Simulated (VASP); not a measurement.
# LuB2Rh3 (P6/mmm) in VASP: notebook

LuB2Rh3 is run at these levels: PBEsol; tasks: single point.

Program: VASP 6.6.1. These are calculated values, not measurements. Logs are shortened: lines on timing, memory, paths and dates and some standing lists are left out, and cuts for length are marked.

## Step 1: The cell of the first run

It takes space group P6/mmm (No. 191, hexagonal). Conventional cell: a = 5.256 Å, b = 5.256 Å, c = 3.033 Å, α = 90.00°, β = 90.00°, γ = 120.00°. Lu (site symmetry 6/mmm) has 2 Lu at 3.03 Å and 12 Rh at 3.03 Å and 6 B at 3.03 Å within 4.0 Å. B (site symmetry -6m2) has 6 Rh at 2.15 Å within 2.8 Å. Within 2.8 Å of Rh (site symmetry mmm) lie 4 B at 2.15 Å and 4 Rh at 2.63 Å.

## Step 2: Single point, PBEsol

Input file INCAR:

```
PREC = Accurate
ENCUT = 520
EDIFF = 1E-6
ISMEAR = -1
SIGMA = 0.15
LREAL = False
LASPH = True
NELM = 60
ALGO = Normal
ISIF = 2
LWAVE = False
LCHARG = False
GGA = PS
NBANDS = 47
```

Input file KPOINTS:

```
regular mesh
0
Gamma
  5 5 7
```

Input file POSCAR:

```
LuB2Rh3
1.0
    5.2556852250      0.0000000000      0.0000000000
   -2.6278474754      4.5515600925      0.0000000000
    0.0000000000      0.0000000000      3.0333100312
Lu B Rh
1 2 3
Direct
    0.0000000000      0.0000000000      0.5000000000
    0.3333333333      0.6666666667      0.5000000000
    0.6666666667      0.3333333333      0.5000000000
    0.5000000000      0.5000000000      0.0000000000
    0.5000000000      0.0000000000      0.0000000000
    0.0000000000      0.5000000000      0.0000000000
```

Potentials or basis: VASP PAW PBE potentials, release 64 (Lu, B, Rh_pv).

Launch:

```console
$ cat potpaw_PBE.64/Lu/POTCAR potpaw_PBE.64/B/POTCAR potpaw_PBE.64/Rh_pv/POTCAR > POTCAR
$ mpirun -np 1 vasp_std > vasp.out
```

OUTCAR:

```text
PREC = Accurate
   ENCUT = 520
   EDIFF = 1E-6
   ISMEAR = -1
   LREAL = False
   LASPH = True
   NELM = 60
   ISIF = 2
   GGA = PS

 ion  position               nearest neighbor table
   1  0.000  0.000  0.500-   5 3.03   5 3.03   5 3.03   5 3.03   4 3.03   4 3.03   4 3.03   4 3.03
                             6 3.03   6 3.03   6 3.03   6 3.03
   2  0.333  0.667  0.500-   6 2.15   6 2.15   4 2.15   4 2.15   5 2.15   5 2.15
   3  0.667  0.333  0.500-   6 2.15   6 2.15   4 2.15   4 2.15   5 2.15   5 2.15
   4  0.500  0.500  0.000-   2 2.15   3 2.15   2 2.15   3 2.15   6 2.63   6 2.63   5 2.63   5 2.63
                             1 3.03   1 3.03   1 3.03   1 3.03
   5  0.500  0.000  0.000-   2 2.15   3 2.15   2 2.15   3 2.15   6 2.63   6 2.63   4 2.63   4 2.63
                             1 3.03   1 3.03   1 3.03   1 3.03
   6  0.000  0.500  0.000-   2 2.15   3 2.15   2 2.15   3 2.15   4 2.63   4 2.63   5 2.63   5 2.63
                             1 3.03   1 3.03   1 3.03   1 3.03

  LATTYP: Found a hexagonal cell.
 ALAT       =     5.2556852250
 C/A-ratio  =     0.5771483453

  Lattice vectors:

 A1 = (   5.2556852250,   0.0000000000,   0.0000000000)
 A2 = (  -2.6278474754,   4.5515600925,   0.0000000000)
 A3 = (   0.0000000000,   0.0000000000,   3.0333100312)

Analysis of symmetry for initial positions (statically):
=====================================================================
 Subroutine PRICEL returns:
 Original cell was already a primitive cell.

 Routine SETGRP: Setting up the symmetry group for a
 hexagonal supercell.

 Subroutine GETGRP returns: Found 24 space group operations
 (whereof 24 operations were pure point group operations)
 out of a pool of 24 trial point group operations.

The static configuration has the point symmetry D_6h.

Analysis of symmetry for dynamics (positions and initial velocities):
=====================================================================
 Subroutine PRICEL returns:
 Original cell was already a primitive cell.

 Routine SETGRP: Setting up the symmetry group for a
 hexagonal supercell.

 Subroutine GETGRP returns: Found 24 space group operations
 (whereof 24 operations were pure point group operations)
 out of a pool of 24 trial point group operations.

The dynamic configuration has the point symmetry D_6h.

 Subroutine INISYM returns: Found 24 space group operations
 (whereof 24 operations are pure point group operations),
 and found     1 'primitive' translations

----------------------------------------------------------------------------------------

                                     Primitive cell

  volume of cell :      72.5615

  direct lattice vectors                    reciprocal lattice vectors
     5.255685225  0.000000000  0.000000000     0.190270147  0.109852647  0.000000000
    -2.627847475  4.551560092  0.000000000     0.000000000  0.219704888  0.000000000
     0.000000000  0.000000000  3.033310031     0.000000000  0.000000000  0.329672862

  length of vectors
     5.255685225  5.255690405  3.033310031     0.219705104  0.219704888  0.329672862

  position of ions in fractional coordinates (direct lattice)
     0.000000000  0.000000000  0.500000000
     0.333333333  0.666666667  0.500000000
     0.666666667  0.333333333  0.500000000
     0.500000000  0.500000000  0.000000000
     0.500000000  0.000000000  0.000000000
     0.000000000  0.500000000  0.000000000

  ion indices of the primitive-cell ions
   primitive index   ion index
                 1           1
                 2           2
                 3           3
                 4           4
                 5           5
                 6           6

----------------------------------------------------------------------------------------

 KPOINTS: regular mesh

Automatic generation of k-mesh.
 Grid dimensions read from file:
 generate k-points for:    5    5    7

 Generating k-lattice:

  Cartesian coordinates                     Fractional coordinates (reciprocal lattice)
     0.038054029  0.021970529  0.000000000     0.200000000  0.000000000  0.000000000
     0.000000000  0.043940978  0.000000000     0.000000000  0.200000000  0.000000000
     0.000000000  0.000000000  0.047096123     0.000000000  0.000000000  0.142857143

  Length of vectors
     0.043941021  0.043940978  0.047096123

  Shift w.r.t. Gamma in fractional coordinates (k-lattice)
     0.000000000  0.000000000  0.000000000

 Subroutine IBZKPT returns following result:
 ===========================================

 Found     20 irreducible k-points:

 Following reciprocal coordinates:
            Coordinates               Weight
  0.000000  0.000000  0.000000      1.000000
  0.200000  0.000000  0.000000      6.000000
  0.400000  0.000000  0.000000      6.000000
  0.200000  0.200000  0.000000      6.000000
  0.400000  0.200000  0.000000      6.000000
  0.000000  0.000000  0.142857      2.000000
[... 12 lines left out ...]
  0.200000  0.200000  0.428571     12.000000
  0.400000  0.200000  0.428571     12.000000
   k-points           NKPTS =     20   k-points in BZ     NKDIM =     20   number of bands    NBANDS=     47
   number of dos      NEDOS =    301   number of ions     NIONS =      6
   total plane-waves  NPLWV =  38400
   dimension x,y,z NGX =    40 NGY =   40 NGZ =   24
   dimension x,y,z NGXF=    80 NGYF=   80 NGZF=   48
   ions per type =               1   2   3
   NGX,Y,Z   is equivalent  to a cutoff of  12.65, 12.65, 13.15 a.u.
   NGXF,Y,Z  is equivalent  to a cutoff of  25.31, 25.31, 26.31 a.u.
 SYSTEM =  unknown system
   PREC   = accura    normal or accurate (medium, high low for compatibility)
   ISTART =      0    job   : 0-new  1-cont  2-samecut
   ICHARG =      2    charge: 1-file 2-atom 10-const
   ISPIN  =      1    spin polarized calculation?
   LNONCOLLINEAR =      F non collinear calculations
   LSORBIT =      F    spin-orbit coupling
   LASPH  =      T    aspherical Exc in radial PAW
   ENCUT  =  520.0 eV  38.22 Ry    6.18 a.u.   9.77  9.77  5.64*2*pi/ulx,y,z
   NELM   =     60;   NELMIN=  2; NELMDL= -5     # of ELM steps
   EDIFF  = 0.1E-05   stopping-criterion for ELM
   LREAL  =      F    real-space projection
   EDIFFG = 0.1E-04   stopping-criterion for IOM
   NSW    =      0    number of steps for IOM
   IBRION =     -1    ionic relax: 0-MD 1-quasi-New 2-CG
   NFREE  =      0    steps in history (QN), initial steepest desc. (CG)
   ISIF   =      2    stress and relaxation
   ISYM   =      2    0-nonsym 1-usesym 2-fastsym
   POTIM  = 0.5000    time-step for ionic-motion
   TEBEG  =    0.0;   TEEND  =   0.0 temperature during run
   PSTRESS=    0.0 pullay stress
   NELECT =      76.0000    total number of electrons
   NUPDOWN=      -1.0000    fix difference up-down
   EMIN   =  10.00;   EMAX   =-10.00  energy-range for DOS
   EFERMI =   0.00;   METHOD = LEGACY
   ISMEAR =    -1;   SIGMA  =   0.15  broadening in eV -4-tet -1-fermi 0-gaus
   EFERMI_NEDOS =   21; number of points for ismear=-14 and -15
   IALGO  =     38    algorithm
   IMIX   =      4    mixing-type and parameters
     AMIX     =   0.40;   BMIX     =  1.00
     AMIX_MAG =   1.60;   BMIX_MAG =  1.00
  volume/ion in A,a.u.               =      12.09        81.61
  Fermi-wavevector in a.u.,A,eV,Ry     =   1.662560  3.141782 37.607923  2.764104
  Thomas-Fermi vector in A             =   2.749429
   LORBIT       =      0    0 simple, 1 ext, 2 COOP (PROOUT), +10 PAW based schemes
   GGA     = PS    functional components
   LHFCALC =     F    Hartree Fock is set to
   AEXX    =    0.0000 exact exchange contribution
   IVDW    =     0    specifies the selected vdW correction
   LEPSILON=     F    determine dielectric tensor
   LRPA    =     F    only Hartree local field effects (RPA)
 non-spin polarized calculation
  energy-cutoff  :      520.00
  volume of cell :       72.56
 maximum number of plane-waves:      1975
 NGX is ok and might be reduce to    40
   NGX = 19   NGY = 19   NGZ = 11

 number of electron      76.0000018 magnetization

 Free energy of the ion-electron system (eV)
  ---------------------------------------------------
  ext. energy  EPLUGINS =         0.00000000
  ---------------------------------------------------
  free energy    TOTEN  =       -47.77908347 eV

  energy without entropy =      -47.62405254  energy(sigma->0) =      -47.70156801

 E-fermi :   9.4954     XC(G=0): -13.6191

 val. band max:        9.3812253452   @ k =   0.0000   0.0000   0.2857
 cond. band min:       9.5648931521   @ k =   0.0000   0.0000   0.4286
 fundamental gap:      0.1836678069
 Fermi energy:         9.4953546686

 k-point     1 :       0.0000    0.0000    0.0000
  band No.  band energies     occupation
      1     -46.4804      2.00000
      2     -38.0349      2.00000
      3     -37.5254      2.00000
      4     -37.5254      2.00000
      5     -37.4419      2.00000
      6     -37.3551      2.00000
[... 39 lines left out ...]
     46      15.8274      0.00000
     47      15.8276      0.00000

 k-point     2 :       0.2000    0.0000    0.0000
  band No.  band energies     occupation
      1     -46.4806      2.00000
      2     -37.9857      2.00000
      3     -37.5471      2.00000
      4     -37.5023      2.00000
      5     -37.4347      2.00000
      6     -37.3624      2.00000
[... 39 lines left out ...]
     46      15.4612      0.00000
     47      15.6743      0.00000

 k-point     3 :       0.4000    0.0000    0.0000
  band No.  band energies     occupation
      1     -46.4809      2.00000
      2     -37.8774      2.00000
      3     -37.6119      2.00000
      4     -37.4585      2.00000
      5     -37.4178      2.00000
      6     -37.3794      2.00000
[... 839 lines left out ...]
     46      15.4998      0.00000
     47      15.7005      0.00000

 k-point    20 :       0.4000    0.2000    0.4286
  band No.  band energies     occupation
      1     -46.4287      2.00000
      2     -37.7954      2.00000
      3     -37.6663      2.00000
      4     -37.5301      2.00000
      5     -37.5101      2.00000
      6     -37.4716      2.00000
[... 39 lines left out ...]
     46      15.2054      0.00000
     47      15.8312      0.00000

------------------------ aborting loop because EDIFF is reached ----------------------------------------

  FORCE on cell =-STRESS in cart. coord.  units (eV):
  Direction    XX          YY          ZZ          XY          YZ          ZX
  --------------------------------------------------------------------------------------
  -------------------------------------------------------------------------------------
  Total        5.5921848      5.5921926      5.8261106     -0.0000060     -0.0000000      0.0000000
  in kB      123.4768864    123.4770586    128.6420280     -0.0001319     -0.0000000      0.0000000
  external PRESSURE =     125.1986577 kB  Pullay stress =       0.0000000 kB

 VOLUME and BASIS-vectors are now :
 -----------------------------------------------------------------------------
  energy-cutoff  :      520.00
  volume of cell :       72.56
      direct lattice vectors                 reciprocal lattice vectors
     5.255685225  0.000000000  0.000000000     0.190270147  0.109852647  0.000000000
    -2.627847475  4.551560092  0.000000000     0.000000000  0.219704888  0.000000000
     0.000000000  0.000000000  3.033310031     0.000000000  0.000000000  0.329672862

 POSITION                                       TOTAL-FORCE (eV/Angst)
 -----------------------------------------------------------------------------------
      0.00000      0.00000      1.51666         0.000000      0.000000      0.000000
     -0.00000      3.03437      1.51666         0.000000      0.000000     -0.000000
      2.62784      1.51719      1.51666        -0.000000      0.000000      0.000000
      1.31392      2.27578      0.00000         0.000000      0.000000      0.000000
      2.62784      0.00000      0.00000         0.000000      0.000000      0.000000
     -1.31392      2.27578      0.00000         0.000000      0.000000      0.000000
 -----------------------------------------------------------------------------------
    total drift:                               -0.000000      0.000000     -0.000000

  FREE ENERGIE OF THE ION-ELECTRON SYSTEM (eV)
  ---------------------------------------------------
  free  energy   TOTEN  =       -47.7790834685 eV

  energy  without entropy=      -47.6240525430  energy(sigma->0) =      -47.70156801
```

Wall time 54 s (1 thread of Intel Xeon Platinum 8488C (Sapphire Rapids), shared host); peak memory 0.23 GiB.

What came out:

```
Free energy            : -47.7791 eV
Pressure               : 12.5 GPa
Band gap on the k mesh : zero (band 38 reaches 9.81 eV, above the bottom of band 39 at 8.96 eV)
```

Levels at points of the mesh, in eV from the Fermi level:
```
           k point  band 35  band 36  band 37  band 38  band 39  band 40  band 41  band 42
(0.00, 0.00, 0.00)    -1.36    -1.30    -1.30    -1.04     0.70     0.89     1.02     2.47
```

Caveat: the PAW data sets were made with another functional, which shifts forces and pressure a little; spin-orbit coupling is left out, which moves the levels of the heavy elements.

## Step 3: Single point, PBEsol

This run uses another cell than the first one, of 12.44 Å³/atom, 1.029 times its volume.

Input file INCAR:

```
  ALGO = Normal
  EDIFF = 1E-7
  ENCUT = 520
  GGA = PS
  ISIF = 2
  ISMEAR = -1
  LASPH = T
  LCHARG = T
  LELF = T
  LREAL = F
  LVHAR = T
  LWAVE = F
  NBANDS = 47
  NELM = 60
  PREC = Accurate
  SIGMA = 0.15
```

Input file KPOINTS:

```
k-points
0
Gamma
  5 5 7
```

POSCAR: that of step 2 with these lines changed.

```diff
@@ -2,5 +2,5 @@
 1.0
-    5.2556852250      0.0000000000      0.0000000000
-   -2.6278474754      4.5515600925      0.0000000000
-    0.0000000000      0.0000000000      3.0333100312
+    5.3059819196      0.0000000000      0.0000000000
+   -2.6529958693      4.5951183381      0.0000000000
+    0.0000000000      0.0000000000      3.0623386853
 Lu B Rh
```

Potentials or basis: VASP PAW PBE potentials, release 64 (Lu, B, Rh_pv).

Launch:

```console
$ cat potpaw_PBE.64/Lu/POTCAR potpaw_PBE.64/B/POTCAR potpaw_PBE.64/Rh_pv/POTCAR > POTCAR
$ mpirun -np 1 vasp_std > vasp.out
```

OUTCAR:

```text
EDIFF = 1E-7
   ENCUT = 520
   GGA = PS
   ISIF = 2
   ISMEAR = -1
   LASPH = T
   LREAL = F
   NELM = 60
   PREC = Accurate

 ion  position               nearest neighbor table
   1  0.000  0.000  0.500-   5 3.06   5 3.06   5 3.06   5 3.06   4 3.06   4 3.06   4 3.06   4 3.06
                             6 3.06   6 3.06   6 3.06   6 3.06
   2  0.333  0.667  0.500-   6 2.17   6 2.17   4 2.17   4 2.17   5 2.17   5 2.17
   3  0.667  0.333  0.500-   6 2.17   6 2.17   4 2.17   4 2.17   5 2.17   5 2.17
[... 1206 lines left out ...]
  -------------------------------------------------------------------------------------
  Total        2.0933048      2.0933077      2.4129022     -0.0000022      0.0000000      0.0000000
  in kB       44.9187187     44.9187813     51.7767290     -0.0000480      0.0000000      0.0000000
  external PRESSURE =      47.2047430 kB  Pullay stress =       0.0000000 kB

 VOLUME and BASIS-vectors are now :
 -----------------------------------------------------------------------------
  energy-cutoff  :      520.00
  volume of cell :       74.66
      direct lattice vectors                 reciprocal lattice vectors
     5.305981920  0.000000000  0.000000000     0.188466530  0.108811327  0.000000000
    -2.652995869  4.595118338  0.000000000     0.000000000  0.217622252  0.000000000
     0.000000000  0.000000000  3.062338685     0.000000000  0.000000000  0.326547813

 POSITION                                       TOTAL-FORCE (eV/Angst)
 -----------------------------------------------------------------------------------
      0.00000      0.00000      1.53117         0.000000      0.000000      0.000000
     -0.00000      3.06341      1.53117        -0.000000     -0.000000      0.000000
      2.65299      1.53171      1.53117        -0.000000      0.000000     -0.000000
      1.32649      2.29756      0.00000         0.000000      0.000000      0.000000
      2.65299      0.00000      0.00000         0.000000      0.000000      0.000000
     -1.32650      2.29756      0.00000         0.000000      0.000000      0.000000
 -----------------------------------------------------------------------------------
    total drift:                               -0.000000      0.000000     -0.000000

  FREE ENERGIE OF THE ION-ELECTRON SYSTEM (eV)
  ---------------------------------------------------
  free  energy   TOTEN  =       -47.8925820323 eV

  energy  without entropy=      -47.7328765122  energy(sigma->0) =      -47.81272927
```

stdout:

```text
POSCAR found type information on POSCAR LuB Rh
 POSCAR found :  3 types and       6 ions
 scaLAPACK will be used
 -----------------------------------------------------------------------------
|                                                                             |
|                                                                             |
|     You enforced a specific xc type in the INCAR file but a different       |
|     I HOPE YOU KNOW WHAT YOU ARE DOING!                                     |
|                                                                             |
 -----------------------------------------------------------------------------

 LDA part: xc-table for (Slater+PW92), standard interpolation
 POSCAR, INCAR and KPOINTS ok, starting setup
 FFT: planning ... GRIDC
 FFT: planning ... GRID_SOFT
 FFT: planning ... GRID
 WAVECAR not read
 entering main loop
```

Wall time 57 s (1 thread of Intel Xeon Platinum 8488C (Sapphire Rapids), shared host); peak memory 0.23 GiB.

Results:

```
Free energy            : -47.8926 eV
Pressure               : 4.7 GPa
Band gap on the k mesh : zero (band 38 reaches 9.41 eV, above the bottom of band 39 at 8.64 eV)
```

Caveat: the PAW data sets were made with another functional, which shifts forces and pressure a little; spin-orbit coupling is left out, which moves the levels of the heavy elements.
